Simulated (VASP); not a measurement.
All values below come from PBE GGA, VASP's PBE PAW potentials (set 64) (plane waves; VASP). For the first row: Run with 520 eV cut-off, 13×13×13 Γ-centred mesh, first-order Methfessel-Paxton smearing of 0.10 eV, potentials Cr_pv.

| system | energy (eV/atom) |
|---|---|
| Cr (bcc, AFM order) | -9.5309 |
| Cr atom | -5.4469 |

Atoms are spin-polarised in a large box without symmetry, with the spin fixed by Hund's rule, and may not be in the lowest state of each functional; no zero-point energy is added.

The references average (2×(-5.4469))/2 = -5.4469 eV, so the cohesive energy is -5.4469 − (-9.5309) = 4.084 eV/atom. Measured: 4.150 eV/atom at 0 K (as given by Subrata Jana et al., The Journal of Chemical Physics (2018), arXiv:1807.00350; finite-temperature (and zero-point) corrections as in the cited sets).

The compound is Cr in the bcc, AFM order structure.
